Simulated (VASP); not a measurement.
# YCo2B2 (I4/mmm) in VASP: single point with PBEsol

Aim: the single point of YCo2B2 with PBEsol.

All numbers are computed with VASP 6.6.1; they aren't measurements. Logs are shortened: lines on timing, memory, paths and dates and some standing lists are left out, and cuts for length are marked.

## (1) The cell of the first run

It takes space group I4/mmm (No. 139, tetragonal). The conventional cell has a = 3.511 Å, b = 3.511 Å, c = 9.282 Å, α = 90.00°, β = 90.00°, γ = 90.00°. Y (site symmetry 4/mmm) has 10 B at 2.85 to 3.25 Å and 8 Co at 2.91 Å and 4 Y at 3.51 Å within 3.8 Å. Co (site symmetry -4m2) has 4 B at 1.98 Å and 4 Co at 2.48 Å within 2.6 Å. B (site symmetry 4mm) has 4 Co at 1.98 Å within 2.6 Å.

## (2) Single point, PBEsol

POSCAR

```
YCo2B2
1.0
   -1.7556039661      1.7556039661      4.6409069703
    1.7556039661     -1.7556039661      4.6409069703
    1.7556039661      1.7556039661     -4.6409069703
Y Co B
1 2 2
Direct
    0.0000000000      0.0000000000      0.0000000000
    0.7500000000      0.2500000000      0.5000000000
    0.2500000000      0.7500000000      0.5000000000
    0.3497128437      0.3497128437      0.0000000000
    0.6502871563      0.6502871563      0.0000000000
```

INCAR.step1

```
  PREC = Accurate
  ENCUT = 520
  EDIFF = 1E-6
  ISMEAR = 0
  SIGMA = 0.1
  LREAL = False
  LASPH = True
  NELM = 80
  ALGO = Fast
  ISIF = 2
  LWAVE = False
  LCHARG = True
  LMAXMIX = 4
  GGA = PS
  NBANDS = 26
```

KPOINTS.step1

```
regular mesh
0
Gamma
  14 14 14
```

INCAR.step2

```
  PREC = Accurate
  ENCUT = 520
  EDIFF = 1E-6
  ISMEAR = -5
  SIGMA = 0.1
  LREAL = False
  LASPH = True
  NELM = 80
  ALGO = Fast
  ISIF = 2
  LWAVE = False
  LCHARG = False
  LMAXMIX = 4
  GGA = PS
  LORBIT = 11
  NBANDS = 26
  NEDOS = 1001
  ICHARG = 11
```

KPOINTS.step2

```
regular mesh
0
Gamma
  21 21 21
```

Potentials or basis: VASP PAW PBE potentials, release 64 (Y_sv, Co, B).

On the command line:

```sh
$ cat potpaw_PBE.64/Y_sv/POTCAR potpaw_PBE.64/Co/POTCAR potpaw_PBE.64/B/POTCAR > POTCAR
$ cp INCAR.step1 INCAR
$ cp KPOINTS.step1 KPOINTS
$ mpirun -np 1 vasp_std > vasp.out
$ cp INCAR.step2 INCAR
$ cp KPOINTS.step2 KPOINTS
$ mpirun -np 1 vasp_std > vasp.out
```

OUTCAR:

```text
PREC = Accurate
   ENCUT = 520
   EDIFF = 1E-6
   ISMEAR = -5
   LREAL = False
   LASPH = True
   NELM = 80
   ISIF = 2
   GGA = PS
   LORBIT = 11
   ICHARG = 11

 ion  position               nearest neighbor table
   1  0.000  0.000  0.000-   5 2.85   5 2.85   5 2.85   4 2.85   5 2.85   4 2.85   4 2.85   4 2.85
                             2 2.91   3 2.91   2 2.91   3 2.91   2 2.91   2 2.91   3 2.91   3 2.91
   2  0.750  0.250  0.500-   4 1.98   5 1.98   4 1.98   5 1.98   3 2.48   3 2.48   3 2.48   3 2.48
                             1 2.91   1 2.91   1 2.91   1 2.91
   3  0.250  0.750  0.500-   4 1.98   5 1.98   4 1.98   5 1.98   2 2.48   2 2.48   2 2.48   2 2.48
                             1 2.91   1 2.91   1 2.91   1 2.91
   4  0.350  0.350  0.000-   3 1.98   2 1.98   2 1.98   3 1.98   1 2.85   1 2.85   1 2.85   1 2.85
                             1 3.25
   5  0.650  0.650  0.000-   3 1.98   2 1.98   2 1.98   3 1.98   1 2.85   1 2.85   1 2.85   1 2.85
                             1 3.25

  LATTYP: Found a body centered tetragonal cell.
 ALAT       =     3.5112079322
 C/A-ratio  =     2.6434817077

  Lattice vectors:

 A1 = (  -1.7556039661,   1.7556039661,   4.6409069703)
 A2 = (   1.7556039661,  -1.7556039661,   4.6409069703)
 A3 = (   1.7556039661,   1.7556039661,  -4.6409069703)

Analysis of symmetry for initial positions (statically):
=====================================================================
 Subroutine PRICEL returns:
 Original cell was already a primitive cell.

 Routine SETGRP: Setting up the symmetry group for a
 body centered tetragonal supercell.

 Subroutine GETGRP returns: Found 16 space group operations
 (whereof 16 operations were pure point group operations)
 out of a pool of 16 trial point group operations.

The static configuration has the point symmetry D_4h.

Analysis of symmetry for dynamics (positions and initial velocities):
=====================================================================
 Subroutine PRICEL returns:
 Original cell was already a primitive cell.

 Routine SETGRP: Setting up the symmetry group for a
 body centered tetragonal supercell.

 Subroutine GETGRP returns: Found 16 space group operations
 (whereof 16 operations were pure point group operations)
 out of a pool of 16 trial point group operations.

The dynamic configuration has the point symmetry D_4h.

 Subroutine INISYM returns: Found 16 space group operations
 (whereof 16 operations are pure point group operations),
 and found     1 'primitive' translations

----------------------------------------------------------------------------------------

[... 111 lines left out ...]
   NELECT =      35.0000    total number of electrons
   NUPDOWN=      -1.0000    fix difference up-down
   EMIN   =  10.00;   EMAX   =-10.00  energy-range for DOS
   EFERMI =   0.00;   METHOD = LEGACY
   ISMEAR =    -5;   SIGMA  =   0.10  broadening in eV -4-tet -1-fermi 0-gaus
   EFERMI_NEDOS =   21; number of points for ismear=-14 and -15
   IALGO  =     68    algorithm
   IMIX   =      4    mixing-type and parameters
     AMIX     =   0.40;   BMIX     =  1.00
     AMIX_MAG =   1.60;   BMIX_MAG =  1.00
  volume/ion in A,a.u.               =      11.44        77.22
  Fermi-wavevector in a.u.,A,eV,Ry     =   1.389714  2.626179 26.277011  1.931306
  Thomas-Fermi vector in A             =   2.513719
   LORBIT       =     11    0 simple, 1 ext, 2 COOP (PROOUT), +10 PAW based schemes
   GGA     = PS    functional components
   LHFCALC =     F    Hartree Fock is set to
   AEXX    =    0.0000 exact exchange contribution
   IVDW    =     0    specifies the selected vdW correction
   LEPSILON=     F    determine dielectric tensor
   LRPA    =     F    only Hartree local field effects (RPA)
 non-spin polarized calculation
 RMM-DIIS sequential band-by-band and
 Fermi weights with tetrahedron method with Bloechl corrections
  energy-cutoff  :      520.00
  volume of cell :       57.22
 maximum number of plane-waves:      1581

 number of electron      35.0000002 magnetization

 Free energy of the ion-electron system (eV)
  ---------------------------------------------------
  ext. energy  EPLUGINS =         0.00000000
  ---------------------------------------------------
  free energy    TOTEN  =       -39.49869852 eV

  energy without entropy =      -39.49869852  energy(sigma->0) =      -39.49869852

 E-fermi :   7.3163     XC(G=0): -12.3348

 val. band max:        7.3449019315   @ k =  -0.3810  -0.4286   0.3810
 cond. band min:       7.3138863916   @ k =  -0.1905  -0.1905   0.1905
 fundamental gap:     -0.0310155399
 Fermi energy:         7.3163473617

 k-point     1 :       0.0000    0.0000    0.0000
  band No.  band energies     occupation
      1     -34.4498      2.00000
      2     -14.5542      2.00000
      3     -14.3933      2.00000
      4     -14.3933      2.00000
      5      -3.2052      2.00000
      6       0.5930      2.00000
[... 685 lines left out ...]
     25      12.9767      0.00000
     26      13.9051      0.00000

 [... further k-points ...]
[... 5 lines left out ...]
  --------------------------------------------------------------------------------------
  -------------------------------------------------------------------------------------
  Total        0.1350531      0.1350531      0.0906286      0.0000000      0.0000000      0.0000000
  in kB        3.7818054      3.7818054      2.5378135      0.0000000      0.0000000      0.0000000
  external PRESSURE =       3.3671414 kB  Pullay stress =       0.0000000 kB

 VOLUME and BASIS-vectors are now :
 -----------------------------------------------------------------------------
  energy-cutoff  :      520.00
  volume of cell :       57.22
      direct lattice vectors                 reciprocal lattice vectors
    -1.755603966  1.755603966  4.640906970     0.000000000  0.284802273  0.107737561
     1.755603966 -1.755603966  4.640906970     0.284802273  0.000000000  0.107737561
     1.755603966  1.755603966 -4.640906970     0.284802273  0.284802273  0.000000000

 POSITION                                       TOTAL-FORCE (eV/Angst)
 -----------------------------------------------------------------------------------
      0.00000      0.00000      0.00000         0.000000      0.000000     -0.000000
     -0.00000      1.75560      2.32045         0.000000      0.000000     -0.000000
      1.75560     -0.00000      2.32045         0.000000      0.000000     -0.000000
      0.00000      0.00000      3.24597        -0.000000     -0.000000      0.011688
      0.00000      0.00000      6.03584         0.000000      0.000000     -0.011688
 -----------------------------------------------------------------------------------
    total drift:                                0.000000     -0.000000     -0.000000

  FREE ENERGIE OF THE ION-ELECTRON SYSTEM (eV)
  ---------------------------------------------------
  free  energy   TOTEN  =       -39.4986985175 eV

  energy  without entropy=      -39.4986985175  energy(sigma->0) =      -39.49869852

 total charge

# of ion       s       p       d       f       tot
--------------------------------------------------
    1        2.207   6.466   1.077   0.059   9.808
    2        0.542   0.735   7.486   0.000   8.763
    3        0.542   0.735   7.486   0.000   8.763
    4        0.724   1.090   0.000   0.000   1.815
    5        0.724   1.090   0.000   0.000   1.815
--------------------------------------------------
tot          4.739  10.116  16.050   0.059  30.963
```

Run time: 1.9 h. Hardware: 1 thread of Intel Xeon 8259CL, shared host; peak memory 1.2 GiB.

What came out:

```yaml
Valence_electrons_inside_the_program's_atomic_spheres: Y 9.81; Co 8.76; B 1.81
```

Levels at points of the mesh, in eV from the Fermi level:
| k point | band 13 | band 14 | band 15 | band 16 | band 17 | band 18 | band 19 | band 20 | band 21 | band 22 |
| --- | --- | --- | --- | --- | --- | --- | --- | --- | --- | --- |
| (0.00, 0.00, 0.00) | -2.03 | -1.14 | -0.52 | -0.46 | -0.46 | -0.39 | -0.03 | 0.28 | 4.57 | 4.57 |

Caveat: the PAW data sets were made with another functional, which shifts forces and pressure a little; the run has no spin polarisation.
